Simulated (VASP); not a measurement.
# TiTeSe (P3m1) in VASP: single point with r2SCAN+U

Aim: the single point of TiTeSe with r2SCAN+U.

Program: VASP 6.6.1. These are calculated values, not measurements. Logs are shortened: lines on timing, memory, paths and dates and some standing lists are left out, and cuts for length are marked.

### Step 1. The cell of the first run

The structure is trigonal, space group P3m1 (No. 156). Conventional cell: a = 3.685 Å, b = 3.685 Å, c = 6.635 Å, α = 90.00°, β = 90.00°, γ = 120.00°. Within 3.4 Å of Ti (site symmetry 3m) lie 3 Se at 2.54 Å and 3 Te at 2.79 Å. Te (site symmetry 3m) has 3 Ti at 2.79 Å and 6 Te at 3.69 Å and 6 Se at 3.84 to 4.04 Å within 4.1 Å. Within 3.4 Å of Se (site symmetry 3m) lie 3 Ti at 2.54 Å.

### Step 2. Single point, r2SCAN+U

The input, POSCAR:

```
TiTeSe
1.0
    3.6851280000      0.0000000000      0.0000000000
   -1.8425640000      3.1914144642      0.0000000000
    0.0000000000      0.0000000000      6.6347510000
Ti Te Se
1 1 1
Direct
    0.0000000000      0.0000000000      0.9787150000
    0.6666670000      0.3333330000      0.2516680000
    0.3333330000      0.6666670000      0.7696180000
```

The input, INCAR.step1:

```
SYSTEM = TiTeSe
PREC = Accurate ; ENCUT = 550
ISMEAR = 0 ; SIGMA = 0.01
LREAL = .False. ; LASPH = .True.
NELM = 200 ; LMAXMIX = 4
LDAU = .True. ; LDAUTYPE = 2
LDAUL = 2 -1 -1 ; LDAUU = 7 0 0
LDAUJ = 0 0 0 ; NBANDS = 19
GGA = PE ; ALGO = Normal
EDIFF = 1E-5 ; LWAVE = .True.
LCHARG = .False. ; GGA_COMPAT = .False.
```

The input, INCAR.step2:

```
SYSTEM = TiTeSe
PREC = Accurate ; ENCUT = 550
EDIFF = 1E-6 ; ISMEAR = 0
SIGMA = 0.01 ; LREAL = .False.
LASPH = .True. ; NELM = 200
ALGO = Normal ; ISIF = 2
LWAVE = .False. ; LCHARG = .False.
LMAXMIX = 4 ; LDAU = .True.
LDAUTYPE = 2 ; LDAUL = 2 -1 -1
LDAUU = 7 0 0 ; LDAUJ = 0 0 0
LDAUPRINT = 1 ; METAGGA = R2SCAN
LMIXTAU = .True. ; NBANDS = 19
ISTART = 1 ; GGA_COMPAT = .False.
```

The input, KPOINTS:

```
Automatic mesh
0
Gamma
  4 4 2
  0 0 0
```

Potentials or basis: VASP PAW PBE potentials, release 64 (Ti_sv, Te, Se).

Started as:

```console
$ cat potpaw_PBE.64/Ti_sv/POTCAR potpaw_PBE.64/Te/POTCAR potpaw_PBE.64/Se/POTCAR > POTCAR
$ cp INCAR.step1 INCAR
$ mpirun -np 1 vasp_std > vasp.out
$ cp INCAR.step2 INCAR
$ mpirun -np 1 vasp_std > vasp.out
```

OUTCAR:

```text
SYSTEM = TiTeSe
   PREC = Accurate
   ENCUT = 550
   EDIFF = 1E-6
   ISMEAR = 0
   LREAL = .False.
   LASPH = .True.
   NELM = 200
   ISIF = 2
   METAGGA = R2SCAN
   ISTART = 1

 ion  position               nearest neighbor table
   1  0.000  0.000  0.979-   3 2.54   3 2.54   3 2.54   2 2.79   2 2.79   2 2.79
   2  0.667  0.333  0.252-   1 2.79   1 2.79   1 2.79
   3  0.333  0.667  0.770-   1 2.54   1 2.54   1 2.54

  LATTYP: Found a hexagonal cell.
 ALAT       =     3.6851280000
 C/A-ratio  =     1.8004126315

  Lattice vectors:

 A1 = (   3.6851280000,   0.0000000000,   0.0000000000)
 A2 = (  -1.8425640000,   3.1914144642,   0.0000000000)
 A3 = (   0.0000000000,   0.0000000000,   6.6347510000)

Analysis of symmetry for initial positions (statically):
=====================================================================
 Subroutine PRICEL returns:
 Original cell was already a primitive cell.

 Routine SETGRP: Setting up the symmetry group for a
 hexagonal supercell.

 Subroutine GETGRP returns: Found  6 space group operations
 (whereof  6 operations were pure point group operations)
 out of a pool of 24 trial point group operations.

The static configuration has the point symmetry C_3v.

Analysis of symmetry for dynamics (positions and initial velocities):
=====================================================================
 Subroutine PRICEL returns:
 Original cell was already a primitive cell.

 Routine SETGRP: Setting up the symmetry group for a
 hexagonal supercell.

 Subroutine GETGRP returns: Found  6 space group operations
 (whereof  6 operations were pure point group operations)
 out of a pool of 24 trial point group operations.

The dynamic configuration has the point symmetry C_3v.

 Subroutine INISYM returns: Found  6 space group operations
 (whereof  6 operations are pure point group operations),
 and found     1 'primitive' translations

----------------------------------------------------------------------------------------

                                     Primitive cell

  volume of cell :      78.0298

  direct lattice vectors                    reciprocal lattice vectors
     3.685128000  0.000000000  0.000000000     0.271360995  0.156670343  0.000000000
    -1.842564000  3.191414464  0.000000000     0.000000000  0.313340687  0.000000000
     0.000000000  0.000000000  6.634751000     0.000000000  0.000000000  0.150721557

  length of vectors
     3.685128000  3.685128000  6.634751000     0.313340687  0.313340687  0.150721557

  position of ions in fractional coordinates (direct lattice)
     0.000000000  0.000000000  0.978715000
     0.666667000  0.333333000  0.251668000
     0.333333000  0.666667000  0.769618000

  ion indices of the primitive-cell ions
   primitive index   ion index
                 1           1
                 2           2
                 3           3

----------------------------------------------------------------------------------------

 KPOINTS: Automatic mesh

Automatic generation of k-mesh.
 Grid dimensions read from file:
 generate k-points for:    4    4    2

 Generating k-lattice:

  Cartesian coordinates                     Fractional coordinates (reciprocal lattice)
     0.067840249  0.039167586  0.000000000     0.250000000 -0.000000000  0.000000000
     0.000000000  0.078335172  0.000000000     0.000000000  0.250000000  0.000000000
     0.000000000  0.000000000  0.075360778     0.000000000  0.000000000  0.500000000

  Length of vectors
[... 22 lines left out ...]
   total plane-waves  NPLWV =  42336
   dimension x,y,z NGX =    28 NGY =   28 NGZ =   54
   dimension x,y,z NGXF=    56 NGYF=   56 NGZF=  108
   ions per type =               1   1   1
   NGX,Y,Z   is equivalent  to a cutoff of  12.63, 12.63, 13.53 a.u.
   NGXF,Y,Z  is equivalent  to a cutoff of  25.26, 25.26, 27.06 a.u.
 SYSTEM =  TiTeSe
   PREC   = accura    normal or accurate (medium, high low for compatibility)
   ISTART =      1    job   : 0-new  1-cont  2-samecut
   ICHARG =      0    charge: 1-file 2-atom 10-const
   ISPIN  =      1    spin polarized calculation?
   LNONCOLLINEAR =      F non collinear calculations
   LSORBIT =      F    spin-orbit coupling
   LASPH  =      T    aspherical Exc in radial PAW
   ENCUT  =  550.0 eV  40.42 Ry    6.36 a.u.   7.05  7.05 12.69*2*pi/ulx,y,z
   NELM   =    200;   NELMIN=  2; NELMDL=  0     # of ELM steps
   EDIFF  = 0.1E-05   stopping-criterion for ELM
   LREAL  =      F    real-space projection
   EDIFFG = 0.1E-04   stopping-criterion for IOM
   NSW    =      0    number of steps for IOM
   IBRION =     -1    ionic relax: 0-MD 1-quasi-New 2-CG
   NFREE  =      0    steps in history (QN), initial steepest desc. (CG)
   ISIF   =      2    stress and relaxation
   ISYM   =      2    0-nonsym 1-usesym 2-fastsym
   POTIM  = 0.5000    time-step for ionic-motion
   TEBEG  =    0.0;   TEEND  =   0.0 temperature during run
   PSTRESS=    0.0 pullay stress
   NELECT =      24.0000    total number of electrons
   NUPDOWN=      -1.0000    fix difference up-down
   EMIN   =  10.00;   EMAX   =-10.00  energy-range for DOS
   EFERMI =   0.00;   METHOD = LEGACY
   ISMEAR =     0;   SIGMA  =   0.01  broadening in eV -4-tet -1-fermi 0-gaus
   EFERMI_NEDOS =   21; number of points for ismear=-14 and -15
   IALGO  =     38    algorithm
   IMIX   =      4    mixing-type and parameters
     AMIX     =   0.40;   BMIX     =  1.00
     AMIX_MAG =   1.60;   BMIX_MAG =  1.00
  volume/ion in A,a.u.               =      26.01       175.52
  Fermi-wavevector in a.u.,A,eV,Ry     =   1.105075  2.088289 16.615310  1.221191
  Thomas-Fermi vector in A             =   2.241557
   LORBIT       =      0    0 simple, 1 ext, 2 COOP (PROOUT), +10 PAW based schemes
 LDA+U is selected, type is set to LDAUTYPE =  2
   angular momentum for each species LDAUL =     2   -1   -1
   U (eV)           for each species LDAUU =   7.0  0.0  0.0
   J (eV)           for each species LDAUJ =   0.0  0.0  0.0
   METAGGA = R2SCAN    functional components
   LHFCALC =     F    Hartree Fock is set to
   AEXX    =    0.0000 exact exchange contribution
   IVDW    =     0    specifies the selected vdW correction
   LEPSILON=     F    determine dielectric tensor
   LRPA    =     F    only Hartree local field effects (RPA)
 non-spin polarized calculation
 Gauss-broadening in eV      SIGMA  =   0.01
  energy-cutoff  :      550.00
  volume of cell :       78.03
 maximum number of plane-waves:      2302
   NGX = 15   NGY = 15   NGZ = 25

atom =   1  type =  1  l = 2

 onsite density matrix

spin component  1

  0.1270 -0.0000 -0.0000  0.1182  0.0000
 -0.0000  0.2400  0.0000  0.0000  0.1182
 -0.0000  0.0000  0.0441 -0.0000  0.0000
  0.1182  0.0000 -0.0000  0.2400  0.0000
  0.0000  0.1182  0.0000  0.0000  0.1270

spin component  2

  0.1270 -0.0000 -0.0000  0.1182  0.0000
 -0.0000  0.2400  0.0000  0.0000  0.1182
 -0.0000  0.0000  0.0441 -0.0000  0.0000
  0.1182  0.0000 -0.0000  0.2400  0.0000
  0.0000  0.1182  0.0000  0.0000  0.1270

 occupancies and eigenvectors

  o =  0.0441  v =  0.0000  0.0000  1.0000  0.0000 -0.0000  0.0000  0.0000  0.0000  0.0000  0.0000      0.0000  0.0000  0.0000  0.0000  0.0000  0.0000  0.0000  0.0000  0.0000  0.0000
  o =  0.0441  v =  0.0000  0.0000  0.0000  0.0000  0.0000  0.0000  0.0000  1.0000  0.0000 -0.0000      0.0000  0.0000  0.0000  0.0000  0.0000  0.0000  0.0000  0.0000  0.0000  0.0000
  o =  0.0525  v =  0.0000  0.0000  0.0000  0.0000  0.0000 -0.8459  0.0000 -0.0000  0.5333  0.0000      0.0000  0.0000  0.0000  0.0000  0.0000  0.0000  0.0000  0.0000  0.0000  0.0000
  o =  0.0525  v = -0.8459  0.0000 -0.0000  0.5333  0.0000  0.0000  0.0000  0.0000  0.0000  0.0000      0.0000  0.0000  0.0000  0.0000  0.0000  0.0000  0.0000  0.0000  0.0000  0.0000
  o =  0.0525  v =  0.0000  0.0000  0.0000  0.0000  0.0000  0.0000  0.5333 -0.0000 -0.0000 -0.8459      0.0000  0.0000  0.0000  0.0000  0.0000  0.0000  0.0000  0.0000  0.0000  0.0000
  o =  0.0525  v =  0.0000  0.5333 -0.0000 -0.0000 -0.8459  0.0000  0.0000  0.0000  0.0000  0.0000      0.0000  0.0000  0.0000  0.0000  0.0000  0.0000  0.0000  0.0000  0.0000  0.0000
  o =  0.3145  v =  0.5333  0.0000 -0.0000  0.8459  0.0000  0.0000  0.0000  0.0000  0.0000  0.0000      0.0000  0.0000  0.0000  0.0000  0.0000  0.0000  0.0000  0.0000  0.0000  0.0000
  o =  0.3145  v =  0.0000  0.0000  0.0000  0.0000  0.0000  0.5333  0.0000 -0.0000  0.8459  0.0000      0.0000  0.0000  0.0000  0.0000  0.0000  0.0000  0.0000  0.0000  0.0000  0.0000
  o =  0.3145  v =  0.0000 -0.8459 -0.0000  0.0000 -0.5333  0.0000  0.0000  0.0000  0.0000  0.0000      0.0000  0.0000  0.0000  0.0000  0.0000  0.0000  0.0000  0.0000  0.0000  0.0000
  o =  0.3145  v =  0.0000  0.0000  0.0000  0.0000  0.0000  0.0000 -0.8459 -0.0000  0.0000 -0.5333      0.0000  0.0000  0.0000  0.0000  0.0000  0.0000  0.0000  0.0000  0.0000  0.0000

 number of electron      24.0000004 magnetization

 Free energy of the ion-electron system (eV)
  ---------------------------------------------------
  ext. energy  EPLUGINS =         0.00000000
  ---------------------------------------------------
  free energy    TOTEN  =       -51.28457503 eV

  energy without entropy =      -51.28457503  energy(sigma->0) =      -51.28457503

 E-fermi :   6.1065     XC(G=0):  -9.9657

 val. band max:        6.0105809487   @ k =   0.0000   0.0000   0.0000
 cond. band min:       6.1643118221   @ k =   0.5000  -0.0000   0.5000
 fundamental gap:      0.1537308735
 Fermi energy:         6.1065256726

 k-point     1 :       0.0000    0.0000    0.0000
  band No.  band energies     occupation
      1     -56.6352      2.00000
      2     -31.7538      2.00000
      3     -31.7538      2.00000
      4     -31.7162      2.00000
      5      -8.8559      2.00000
      6      -6.6678      2.00000
[... 153 lines left out ...]
      6      -5.4709      2.00000
[... 11 lines left out ...]
     18      11.5020      0.00000
     19      12.1665      0.00000

------------------------ aborting loop because EDIFF is reached ----------------------------------------

  FORCE on cell =-STRESS in cart. coord.  units (eV):
  Direction    XX          YY          ZZ          XY          YZ          ZX
  --------------------------------------------------------------------------------------
  -------------------------------------------------------------------------------------
  Total        3.5485939      3.5485939      1.3962147     -0.0000000      0.0000000      0.0000000
  in kB       72.8629020     72.8629020     28.6683295     -0.0000000      0.0000000      0.0000000
  external PRESSURE =      58.1313778 kB  Pullay stress =       0.0000000 kB

 VOLUME and BASIS-vectors are now :
 -----------------------------------------------------------------------------
  energy-cutoff  :      550.00
  volume of cell :       78.03
      direct lattice vectors                 reciprocal lattice vectors
     3.685128000  0.000000000  0.000000000     0.271360995  0.156670343  0.000000000
    -1.842564000  3.191414464  0.000000000     0.000000000  0.313340687  0.000000000
     0.000000000  0.000000000  6.634751000     0.000000000  0.000000000  0.150721557

 POSITION                                       TOTAL-FORCE (eV/Angst)
 -----------------------------------------------------------------------------------
      0.00000      0.00000      6.49353        -0.000000      0.000000      0.744316
      1.84257      1.06380      1.66975        -0.000000      0.000000      0.028560
     -0.00000      2.12761      5.10622         0.000000     -0.000000     -0.772877
 -----------------------------------------------------------------------------------
    total drift:                                0.000122     -0.000070      0.000196

  FREE ENERGIE OF THE ION-ELECTRON SYSTEM (eV)
  ---------------------------------------------------
  free  energy   TOTEN  =       -51.2845750332 eV

  energy  without entropy=      -51.2845750332  energy(sigma->0) =      -51.28457503
```

It took 1.7 min on 1 thread of Intel Xeon 8481C, shared host; peak memory 0.22 GiB.

What came out:

```yaml
Free_energy: -51.2846 eV
Pressure: 5.8 GPa
Largest_force: 0.773 eV/Å
Band_gap_on_the_k_mesh: 0.15 eV (least direct gap 0.67 eV)
```

Forces in eV/Å, atoms in the order of the input:
```
Ti   0.000  0.000  0.744
Te   0.000  0.000  0.029
Se   0.000  0.000 -0.773
```

Eigenvalues of the final occupation matrices:
```csv
site,spin,trace,eigenvalues
site 1 d,1,0.78,0.04 0.05 0.05 0.31 0.31
site 1 d,2,0.78,0.04 0.05 0.05 0.31 0.31
```

Caveat: the k points lie up to 0.49 Å⁻¹ apart; the PAW data sets were made with another functional, which shifts forces and pressure a little; spin-orbit coupling is left out, which moves the levels of the heavy elements.
